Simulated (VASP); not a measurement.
**MnO$_{2}$ (rutile): computed properties**

Computed with r2SCAN meta-GGA, VASP's PBE PAW potentials (set 64) (plane waves; VASP 6.6.1).

| Property | Result |
|---|---|
| space group | P4_2/mnm (136) |
| cell | a = b = 4.389 Å, c = 2.867 Å, α = β = γ = 90.00° |
| volume per atom | 9.21 Å³/atom |
| band gap (over mesh and band path) | 0.33 eV |
| smallest direct gap (over mesh and band path) | 0.33 eV |
| cell moment | 0.00 μB |
| band-edge character | direct, M to M (M = ½, ½, 0) |
| density | 5.23 g/cm³ |

```cif
data_Mn2O4
_chemical_formula_sum 'Mn2 O4'
_space_group_name_H-M_alt 'P 1'
_space_group_IT_number 1
_cell_length_a 4.38918
_cell_length_b 4.38918
_cell_length_c 2.86741
_cell_angle_alpha 90.000
_cell_angle_beta 90.000
_cell_angle_gamma 90.000
loop_
_space_group_symop_operation_xyz
  'x, y, z'
loop_
_atom_site_label
_atom_site_type_symbol
_atom_site_fract_x
_atom_site_fract_y
_atom_site_fract_z
_atom_site_occupancy
Mn1 Mn 0.00000 0.00000 0.00000 1
Mn2 Mn 0.50000 0.50000 0.50000 1
O1 O 0.30483 0.30483 0.00000 1
O2 O 0.80483 0.19517 0.50000 1
O3 O 0.19517 0.80483 0.50000 1
O4 O 0.69517 0.69517 0.00000 1
```
Starting moments (μB, in the order of the record's atoms Mn Mn O O O O): 2.7 -2.7 0.0 0.0 0.0 0.0.

Measured: a 4.398 Å (computed value off by -0.2 %), c 2.873 Å (computed value off by -0.2 %), as given by Zenji Hiroi, Progress in Solid State Chemistry (2015), arXiv:1503.02262. The calculation is for a static lattice, while the measured a, c hold thermal and zero-point effects, which are part of the difference.

The compound is MnO2 in the rutile structure. It was run as a collinear antiferromagnet, with the corner and centre Mn opposed, while the real low-temperature order is a helix; the gap belongs to the collinear order. It was relaxed first. Symmetry was kept, so distortions that lower it aren't found.
